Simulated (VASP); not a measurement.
A run of VASP 6.6.1:

Contents of INCAR:

```
ALGO = Fast
EDIFF = 1E-6
ENCUT = 520
GGA = PE
ISIF = 2
ISMEAR = 0
LASPH = T
LCHARG = F
LREAL = F
LWAVE = F
NBANDS = 33
NELM = 100
PREC = Accurate
SIGMA = 0.012
```

Contents of KPOINTS:

```
k-points
0
Gamma
  8 7 4
```

File POSCAR:

```
TiNCl
1.0
    3.2580000000      0.0000000000      0.0000000000
    0.0000000000      3.9370000000      0.0000000000
    0.0000000000      0.0000000000      7.8030000000
Ti Cl N
2 2 2
Direct
    0.5000000000      0.0000000000      0.9000000000
    0.0000000000      0.5000000000      0.1000000000
    0.0000000000      0.0000000000      0.6700000000
    0.5000000000      0.5000000000      0.3300000000
    0.0000000000      0.0000000000      0.0500000000
    0.5000000000      0.5000000000      0.9500000000
```

Potentials or basis: VASP PAW PBE potentials, release 64 (Ti_sv, Cl, N).

Run with:

```bash
$ cat potpaw_PBE.64/Ti_sv/POTCAR potpaw_PBE.64/Cl/POTCAR potpaw_PBE.64/N/POTCAR > POTCAR
$ mpirun -np 1 vasp_std > vasp.out
```

Hardware: 1 thread of Intel(R) Xeon(R) 6975P-C (Granite Rapids), on a shared host.

Task: Estimate the wall time of this run.

Result: Run time: 4.1 min on 1 thread of Intel(R) Xeon(R) 6975P-C (Granite Rapids), on a shared host, peak memory 0.32 GiB. Counts: scf iterations 27, k points 60.
